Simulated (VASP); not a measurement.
# KTlO2 (R-3m) in VASP: a series of runs

The runs below take KTlO2 through single point, with r2SCAN.

Everything below comes from runs of VASP 6.6.1. Logs are shortened: lines on timing, memory, paths and dates and some standing lists are left out, and cuts for length are marked.

### Step 1. The cell of the first run

It takes space group R-3m (No. 166, trigonal). Conventional cell: a = 3.427 Å, b = 3.427 Å, c = 18.127 Å, α = 90.00°, β = 90.00°, γ = 120.00°. K (site symmetry -3m) has 6 O at 2.69 Å and 6 K at 3.43 Å and 6 Tl at 3.61 Å within 3.7 Å. Within 3.1 Å of Tl (site symmetry -3m) lie 6 O at 2.31 Å. Within 3.2 Å of O (site symmetry 3m) lie 3 Tl at 2.31 Å and 3 K at 2.69 Å and 3 O at 3.10 Å.

### Step 2. Single point, r2SCAN

The input, POSCAR:

```
KTlO2
1.0
    1.7134662068      0.9892701758      6.0423669418
   -1.7134662068      0.9892701758      6.0423669418
    0.0000000000     -1.9785403515      6.0423669418
K Tl O
1 1 2
Direct
    0.5000000000      0.5000000000      0.5000000000
    0.0000000000      0.0000000000      0.0000000000
    0.7325542624      0.7325542624      0.7325542624
    0.2674457376      0.2674457376      0.2674457376
```

The input, INCAR.step1:

```
SYSTEM = KTlO2
PREC = Accurate ; ENCUT = 520
ISMEAR = 0 ; SIGMA = 0.01
LREAL = .FALSE. ; LASPH = .TRUE.
NELM = 60 ; NBANDS = 25
GGA = PE ; ALGO = Normal
EDIFF = 1E-4 ; LWAVE = .TRUE.
LCHARG = .FALSE.
```

The input, INCAR.step2:

```
SYSTEM = KTlO2
PREC = Accurate ; ENCUT = 520
EDIFF = 1E-6 ; ISMEAR = 0
SIGMA = 0.01 ; LREAL = .FALSE.
LASPH = .TRUE. ; NELM = 60
ALGO = Normal ; ISIF = 2
LWAVE = .FALSE. ; LCHARG = .TRUE.
METAGGA = R2SCAN ; LMIXTAU = .TRUE.
LELF = .TRUE. ; LVHAR = .TRUE.
NBANDS = 25 ; ISTART = 1
```

The input, KPOINTS:

```
regular mesh
0
G
  8 8 8
  0 0 0
```

Potentials or basis: VASP PAW PBE potentials, release 64 (K_sv, Tl_d, O).

Command:

```console
$ cat potpaw_PBE.64/K_sv/POTCAR potpaw_PBE.64/Tl_d/POTCAR potpaw_PBE.64/O/POTCAR > POTCAR
$ cp INCAR.step1 INCAR
$ mpirun -np 1 vasp_std > vasp.out
$ cp INCAR.step2 INCAR
$ mpirun -np 1 vasp_std > vasp.out
```

OUTCAR:

```text
SYSTEM = KTlO2
   PREC = Accurate
   ENCUT = 520
   EDIFF = 1E-6
   ISMEAR = 0
   LREAL = .FALSE.
   LASPH = .TRUE.
   NELM = 60
   ISIF = 2
   METAGGA = R2SCAN
   ISTART = 1

 ion  position               nearest neighbor table
   1  0.500  0.500  0.500-   4 2.69   4 2.69   3 2.69   3 2.69   4 2.69   3 2.69   2 3.61   2 3.61
                             2 3.61   2 3.61   2 3.61   2 3.61
   2  0.000  0.000  0.000-   3 2.31   3 2.31   4 2.31   4 2.31   3 2.31   4 2.31   1 3.61   1 3.61
                             1 3.61   1 3.61   1 3.61   1 3.61
   3  0.733  0.733  0.733-   2 2.31   2 2.31   2 2.31   1 2.69   1 2.69   1 2.69
   4  0.267  0.267  0.267-   2 2.31   2 2.31   2 2.31   1 2.69   1 2.69   1 2.69

  LATTYP: Found a trigonal (rhomboedric) cell.
 ALAT       =     6.3580516026
 COS(alpha) =     0.8547443660

  Lattice vectors:

 A1 = (   1.7134662068,   0.9892701758,   6.0423669418)
 A2 = (  -1.7134662068,   0.9892701758,   6.0423669418)
 A3 = (   0.0000000000,  -1.9785403515,   6.0423669418)

Analysis of symmetry for initial positions (statically):
=====================================================================
 Subroutine PRICEL returns:
 Original cell was already a primitive cell.

 Routine SETGRP: Setting up the symmetry group for a
 trigonal (rhombohedral) supercell.

 Subroutine GETGRP returns: Found 12 space group operations
 (whereof 12 operations were pure point group operations)
 out of a pool of 12 trial point group operations.

The static configuration has the point symmetry D_3d.

Analysis of symmetry for dynamics (positions and initial velocities):
=====================================================================
 Subroutine PRICEL returns:
 Original cell was already a primitive cell.

 Routine SETGRP: Setting up the symmetry group for a
 trigonal (rhombohedral) supercell.

 Subroutine GETGRP returns: Found 12 space group operations
 (whereof 12 operations were pure point group operations)
 out of a pool of 12 trial point group operations.

The dynamic configuration has the point symmetry D_3d.

 Subroutine INISYM returns: Found 12 space group operations
 (whereof 12 operations are pure point group operations),
 and found     1 'primitive' translations

----------------------------------------------------------------------------------------

                                     Primitive cell

  volume of cell :      61.4538

  direct lattice vectors                    reciprocal lattice vectors
     1.713466207  0.989270176  6.042366942     0.291806163  0.168474367  0.055166020
    -1.713466207  0.989270176  6.042366942    -0.291806163  0.168474367  0.055166020
     0.000000000 -1.978540351  6.042366942     0.000000000 -0.336948734  0.055166020

  length of vectors
     6.358051603  6.358051603  6.358051603     0.341434824  0.341434824  0.341434824

  position of ions in fractional coordinates (direct lattice)
     0.500000000  0.500000000  0.500000000
     0.000000000  0.000000000  0.000000000
     0.732554262  0.732554262  0.732554262
     0.267445738  0.267445738  0.267445738

  ion indices of the primitive-cell ions
   primitive index   ion index
                 1           1
                 2           2
                 3           3
                 4           4

----------------------------------------------------------------------------------------

 KPOINTS: regular mesh

Automatic generation of k-mesh.
 Grid dimensions read from file:
 generate k-points for:    8    8    8

 Generating k-lattice:

  Cartesian coordinates                     Fractional coordinates (reciprocal lattice)
     0.036475770  0.021059296  0.006895752     0.125000000 -0.000000000 -0.000000000
    -0.036475770  0.021059296  0.006895752    -0.000000000  0.125000000 -0.000000000
     0.000000000 -0.042118592  0.006895752     0.000000000  0.000000000  0.125000000

  Length of vectors
     0.042679353  0.042679353  0.042679353

  Shift w.r.t. Gamma in fractional coordinates (k-lattice)
     0.000000000  0.000000000  0.000000000

 Subroutine IBZKPT returns following result:
 ===========================================

 Found     65 irreducible k-points:

 Following reciprocal coordinates:
            Coordinates               Weight
  0.000000  0.000000  0.000000      1.000000
  0.125000 -0.000000 -0.000000      6.000000
  0.250000 -0.000000 -0.000000      6.000000
  0.375000 -0.000000 -0.000000      6.000000
  0.500000 -0.000000 -0.000000      3.000000
  0.125000  0.125000 -0.000000      6.000000
[... 16 lines left out ...]
  0.250000  0.125000  0.125000      6.000000
  0.375000  0.125000  0.125000      6.000000
 [... further k-points ...]
   k-points           NKPTS =     65   k-points in BZ     NKDIM =     65   number of bands    NBANDS=     25
   number of dos      NEDOS =    301   number of ions     NIONS =      4
   total plane-waves  NPLWV = 110592
   dimension x,y,z NGX =    48 NGY =   48 NGZ =   48
   dimension x,y,z NGXF=    96 NGYF=   96 NGZF=   96
   ions per type =               1   1   2
   NGX,Y,Z   is equivalent  to a cutoff of  12.55, 12.55, 12.55 a.u.
   NGXF,Y,Z  is equivalent  to a cutoff of  25.10, 25.10, 25.10 a.u.
 SYSTEM =  KTlO2
   PREC   = accura    normal or accurate (medium, high low for compatibility)
   ISTART =      1    job   : 0-new  1-cont  2-samecut
   ICHARG =      0    charge: 1-file 2-atom 10-const
   ISPIN  =      1    spin polarized calculation?
   LNONCOLLINEAR =      F non collinear calculations
   LSORBIT =      F    spin-orbit coupling
   LASPH  =      T    aspherical Exc in radial PAW
   ENCUT  =  520.0 eV  38.22 Ry    6.18 a.u.  11.82 11.82 11.82*2*pi/ulx,y,z
   NELM   =     60;   NELMIN=  2; NELMDL=  0     # of ELM steps
   EDIFF  = 0.1E-05   stopping-criterion for ELM
   LREAL  =      F    real-space projection
   EDIFFG = 0.1E-04   stopping-criterion for IOM
   NSW    =      0    number of steps for IOM
   IBRION =     -1    ionic relax: 0-MD 1-quasi-New 2-CG
   NFREE  =      0    steps in history (QN), initial steepest desc. (CG)
   ISIF   =      2    stress and relaxation
   ISYM   =      2    0-nonsym 1-usesym 2-fastsym
   POTIM  = 0.5000    time-step for ionic-motion
   TEBEG  =    0.0;   TEEND  =   0.0 temperature during run
   PSTRESS=    0.0 pullay stress
   NELECT =      34.0000    total number of electrons
   NUPDOWN=      -1.0000    fix difference up-down
   EMIN   =  10.00;   EMAX   =-10.00  energy-range for DOS
   EFERMI =   0.00;   METHOD = LEGACY
   ISMEAR =     0;   SIGMA  =   0.01  broadening in eV -4-tet -1-fermi 0-gaus
   EFERMI_NEDOS =   21; number of points for ismear=-14 and -15
   IALGO  =     38    algorithm
   IMIX   =      4    mixing-type and parameters
     AMIX     =   0.40;   BMIX     =  1.00
     AMIX_MAG =   1.60;   BMIX_MAG =  1.00
  volume/ion in A,a.u.               =      15.36       103.68
  Fermi-wavevector in a.u.,A,eV,Ry     =   1.343955  2.539708 24.575063  1.806216
  Thomas-Fermi vector in A             =   2.471988
   LORBIT       =      0    0 simple, 1 ext, 2 COOP (PROOUT), +10 PAW based schemes
   METAGGA = R2SCAN    functional components
   LHFCALC =     F    Hartree Fock is set to
   AEXX    =    0.0000 exact exchange contribution
   IVDW    =     0    specifies the selected vdW correction
   LEPSILON=     F    determine dielectric tensor
   LRPA    =     F    only Hartree local field effects (RPA)
 non-spin polarized calculation
 Gauss-broadening in eV      SIGMA  =   0.01
  energy-cutoff  :      520.00
  volume of cell :       61.45
 maximum number of plane-waves:      1673
   NGX = 23   NGY = 23   NGZ = 23

 number of electron      34.0000004 magnetization

 Free energy of the ion-electron system (eV)
  ---------------------------------------------------
  ext. energy  EPLUGINS =         0.00000000
  ---------------------------------------------------
  free energy    TOTEN  =       -75.89804929 eV

  energy without entropy =      -75.89804929  energy(sigma->0) =      -75.89804929

 E-fermi :   2.8157     XC(G=0): -11.0303

 val. band max:        2.7426023800   @ k =   0.5000   0.5000   0.5000
 cond. band min:       4.1103592538   @ k =   0.0000   0.0000   0.0000
 fundamental gap:      1.3677568738
 Fermi energy:         2.8156879433

 k-point     1 :       0.0000    0.0000    0.0000
  band No.  band energies     occupation
      1     -26.7844      2.00000
      2     -15.0486      2.00000
      3     -14.3654      2.00000
      4      -9.2188      2.00000
      5      -9.1417      2.00000
      6      -9.1417      2.00000
[... 17 lines left out ...]
     24      14.7863      0.00000
     25      14.7863      0.00000

 k-point     2 :       0.1250   -0.0000   -0.0000
  band No.  band energies     occupation
      1     -26.7645      2.00000
      2     -14.9707      2.00000
      3     -14.3791      2.00000
      4      -9.2848      2.00000
      5      -9.2501      2.00000
      6      -9.1736      2.00000
[... 17 lines left out ...]
     24      14.5107      0.00000
     25      14.7582      0.00000

 k-point     3 :       0.2500   -0.0000   -0.0000
  band No.  band energies     occupation
      1     -26.7159      2.00000
      2     -14.7761      2.00000
      3     -14.4176      2.00000
      4      -9.5609      2.00000
      5      -9.3237      2.00000
      6      -9.2494      2.00000
[... 17 lines left out ...]
     24      14.2719      0.00000
     25      14.7192      0.00000

 k-point     4 :       0.3750   -0.0000   -0.0000
  band No.  band energies     occupation
      1     -26.6666      2.00000
      2     -14.6407      2.00000
      3     -14.3857      2.00000
      4      -9.8330      2.00000
      5      -9.3740      2.00000
      6      -9.3236      2.00000
[... 17 lines left out ...]
     24      14.6289      0.00000
     25      15.0166      0.00000
[... 477 lines left out ...]
 k-point    22 :       0.1250    0.1250    0.1250
  band No.  band energies     occupation
      1     -26.7843      2.00000
      2     -15.0728      2.00000
      3     -14.3357      2.00000
      4      -9.2339      2.00000
      5      -9.1421      2.00000
      6      -9.1421      2.00000
[... 17 lines left out ...]
     24      14.4471      0.00000
     25      14.4471      0.00000

 k-point    23 :       0.2500    0.1250    0.1250
  band No.  band energies     occupation
      1     -26.7643      2.00000
      2     -15.0005      2.00000
      3     -14.3451      2.00000
      4      -9.2949      2.00000
      5      -9.2446      2.00000
      6      -9.1739      2.00000
[... 17 lines left out ...]
     24      14.4285      0.00000
     25      14.5204      0.00000

 k-point    24 :       0.3750    0.1250    0.1250
  band No.  band energies     occupation
      1     -26.7158      2.00000
      2     -14.7861      2.00000
      3     -14.4108      2.00000
      4      -9.5568      2.00000
      5      -9.3100      2.00000
      6      -9.2493      2.00000
[... 17 lines left out ...]
     24      14.2487      0.00000
     25      14.7334      0.00000

 [... further k-points ...]

------------------------ aborting loop because EDIFF is reached ----------------------------------------

  FORCE on cell =-STRESS in cart. coord.  units (eV):
  Direction    XX          YY          ZZ          XY          YZ          ZX
  --------------------------------------------------------------------------------------
  -------------------------------------------------------------------------------------
  Total        0.9604833      0.9604833      0.9185927      0.0000000      0.0000000     -0.0000000
  in kB       25.0409950     25.0409950     23.9488564      0.0000000      0.0000000     -0.0000000
  external PRESSURE =      24.6769488 kB  Pullay stress =       0.0000000 kB

 VOLUME and BASIS-vectors are now :
 -----------------------------------------------------------------------------
  energy-cutoff  :      520.00
  volume of cell :       61.45
      direct lattice vectors                 reciprocal lattice vectors
     1.713466207  0.989270176  6.042366942     0.291806163  0.168474367  0.055166020
    -1.713466207  0.989270176  6.042366942    -0.291806163  0.168474367  0.055166020
     0.000000000 -1.978540351  6.042366942     0.000000000 -0.336948734  0.055166020

 POSITION                                       TOTAL-FORCE (eV/Angst)
 -----------------------------------------------------------------------------------
      0.00000      0.00000      9.06355        -0.000000     -0.000000     -0.000000
      0.00000      0.00000      0.00000         0.000000      0.000000      0.000000
      0.00000      0.00000     13.27908         0.000000      0.000000      0.036222
      0.00000      0.00000      4.84802         0.000000     -0.000000     -0.036222
 -----------------------------------------------------------------------------------
    total drift:                                0.000000     -0.000000      0.000000

  FREE ENERGIE OF THE ION-ELECTRON SYSTEM (eV)
  ---------------------------------------------------
  free  energy   TOTEN  =       -75.8980492931 eV

  energy  without entropy=      -75.8980492931  energy(sigma->0) =      -75.89804929
```

Wall time 12 min (1 thread of AMD EPYC 9R45 (Zen 5), shared host); peak memory 0.39 GiB.

Results:

```
Free energy            : -75.8980 eV
Pressure               : 2.5 GPa
Largest force          : 0.036 eV/Å
Band gap on the k mesh : 1.37 eV (least direct gap 1.49 eV)
```

Forces in eV/Å, atoms in the order of the input:
```
K    0.000  0.000  0.000
Tl   0.000  0.000  0.000
O    0.000  0.000  0.036
O    0.000  0.000 -0.036
```

Stress tensor (GPa, compression positive):
```
2.50 0.00 0.00
0.00 2.50 0.00
0.00 0.00 2.39
```

Caveat: the PAW data sets were made with another functional, which shifts forces and pressure a little; spin-orbit coupling is left out, which moves the levels of the heavy elements.

### Step 3. Single point, r2SCAN

This run uses another cell than the first one, of 15.71 Å³/atom.

The input, POSCAR:

```
KTlO2
1.0
    1.7245123236      0.9956476542      6.1003805037
   -1.7245123236      0.9956476542      6.1003805037
    0.0000000000     -1.9912953085      6.1003805037
K Tl O
1 1 2
Direct
    0.5000000000      0.5000000000      0.5000000000
    0.0000000000      0.0000000000      0.0000000000
    0.7319640687      0.7319640687      0.7319640687
    0.2680359313      0.2680359313      0.2680359313
```

The input, INCAR.step1:

```
SYSTEM = KTlO2
  ALGO = Normal
  EDIFF = 1E-4
  ENCUT = 520
  GGA = PE
  ISMEAR = 0
  LASPH = .TRUE.
  LCHARG = .FALSE.
  LREAL = .FALSE.
  LWAVE = .TRUE.
  NBANDS = 25
  NELM = 80
  PREC = Accurate
  SIGMA = 0.01
```

The input, INCAR.step2:

```
SYSTEM = KTlO2
  ALGO = Normal
  EDIFF = 1E-6
  ENCUT = 520
  ISIF = 2
  ISMEAR = 0
  ISTART = 1
  LASPH = .TRUE.
  LCHARG = .TRUE.
  LELF = .TRUE.
  LMIXTAU = .TRUE.
  LREAL = .FALSE.
  LVHAR = .TRUE.
  LWAVE = .FALSE.
  METAGGA = R2SCAN
  NBANDS = 25
  NELM = 80
  PREC = Accurate
  SIGMA = 0.01
```

The input, KPOINTS:

```
k-points
0
G
  8 8 8
  0 0 0
```

Potentials or basis: VASP PAW PBE potentials, release 64 (K_sv, Tl_d, O).

Command:

```console
$ cat potpaw_PBE.64/K_sv/POTCAR potpaw_PBE.64/Tl_d/POTCAR potpaw_PBE.64/O/POTCAR > POTCAR
$ cp INCAR.step1 INCAR
$ mpirun -np 1 vasp_std > vasp.out
$ cp INCAR.step2 INCAR
$ mpirun -np 1 vasp_std > vasp.out
```

Wall time 12 min (1 thread of AMD EPYC 9R45 (Zen 5), shared host); peak memory 0.39 GiB.

Results (log left out):

```
Free energy            : -75.9112 eV
Pressure               : 0.4 GPa
Largest force          : 0.037 eV/Å
Band gap on the k mesh : 1.29 eV (least direct gap 1.41 eV)
```

Forces in eV/Å, atoms in the order of the input:
```
K    0.000  0.000  0.000
Tl   0.000  0.000  0.000
O    0.000  0.000  0.037
O    0.000  0.000 -0.037
```

Stress tensor (GPa, compression positive):
```
0.46 0.00 0.00
0.00 0.46 0.00
0.00 0.00 0.36
```

Levels at points of the mesh, in eV from the valence-band top:
```
           k point  band 15  band 16  band 17  band 18  band 19  band 20
(0.00, 0.00, 0.00)    -0.67    -0.11    -0.11     1.29     5.89     6.67
(0.50, 0.00, 0.00)    -1.71    -0.23    -0.02     4.20     5.87     7.35
(0.50, 0.50, 0.00)    -1.36    -0.52    -0.16     3.99     6.57     6.89
(0.50, 0.50, 0.50)    -1.04     0.00     0.00     2.26     5.04     6.51
```

Caveat: the PAW data sets were made with another functional, which shifts forces and pressure a little; spin-orbit coupling is left out, which moves the levels of the heavy elements.

### Step 4. Single point, r2SCAN

This run uses another cell than the first one, of 16.11 Å³/atom.

The input, POSCAR:

```
KTlO2
1.0
    1.7369443239      1.0028252730      6.1657235436
   -1.7369443239      1.0028252730      6.1657235436
    0.0000000000     -2.0056505460      6.1657235436
K Tl O
1 1 2
Direct
    0.5000000000      0.5000000000      0.5000000000
    0.0000000000      0.0000000000      0.0000000000
    0.7313062719      0.7313062719      0.7313062719
    0.2686937281      0.2686937281      0.2686937281
```

The input, INCAR.step1:

```
ALGO = Normal
EDIFF = 1E-4
ENCUT = 520
GGA = PE
ISMEAR = 0
LASPH = True
LCHARG = False
LREAL = False
LWAVE = True
NBANDS = 25
NELM = 60
PREC = Accurate
SIGMA = 0.01
```

The input, INCAR.step2:

```
ALGO = Normal
EDIFF = 1E-7
ENCUT = 520
ISIF = 2
ISMEAR = 0
ISTART = 1
LASPH = True
LCHARG = False
LMIXTAU = True
LREAL = False
LWAVE = False
METAGGA = R2SCAN
NBANDS = 25
NELM = 60
PREC = Accurate
SIGMA = 0.01
```

The input, KPOINTS:

```
k-points
0
Gamma
  8 8 8
```

Command:

```console
$ cat potpaw_PBE.64/K_sv/POTCAR potpaw_PBE.64/Tl_d/POTCAR potpaw_PBE.64/O/POTCAR > POTCAR
$ cp INCAR.step1 INCAR
$ mpirun -np 1 vasp_std > vasp.out
$ cp INCAR.step2 INCAR
$ mpirun -np 1 vasp_std > vasp.out
```

Run time: 16 min. Hardware: 1 thread of AMD EPYC 9R45 (Zen 5), shared host; peak memory 0.39 GiB.

The run converged. Its results:

| Property | Result |
| --- | --- |
| Free energy | -75.9058 eV |
| Pressure | -1.6 GPa |
| Largest force | 0.035 eV/Å |
| Band gap on the k mesh | 1.21 eV (least direct gap 1.31 eV) |

Forces on the atoms (eV/Å):
```
K    0.000  0.000  0.000
Tl   0.000  0.000  0.000
O    0.000  0.000  0.035
O    0.000  0.000 -0.035
```

Stress tensor (GPa, compression positive):
```
-1.59  0.00  0.00
 0.00 -1.59  0.00
 0.00  0.00 -1.67
```

Levels at points of the mesh, in eV from the valence-band top:
```csv
k point,band 14,band 15,band 16,band 17,band 18,band 19,band 20,band 21
"(0.00, 0.00, 0.00)",-0.90,-0.64,-0.10,-0.10,1.21,5.81,6.50,9.63
"(0.50, 0.00, 0.00)",-1.90,-1.64,-0.23,-0.02,4.09,5.84,7.25,9.75
"(0.50, 0.50, 0.00)",-1.79,-1.31,-0.50,-0.15,3.89,6.49,6.81,9.55
"(0.50, 0.50, 0.50)",-0.98,-0.98,0.00,0.00,2.15,4.93,6.42,9.59
```

Caveat: the PAW data sets were made with another functional, which shifts forces and pressure a little; spin-orbit coupling is left out, which moves the levels of the heavy elements.

[end of part 1 of 2]
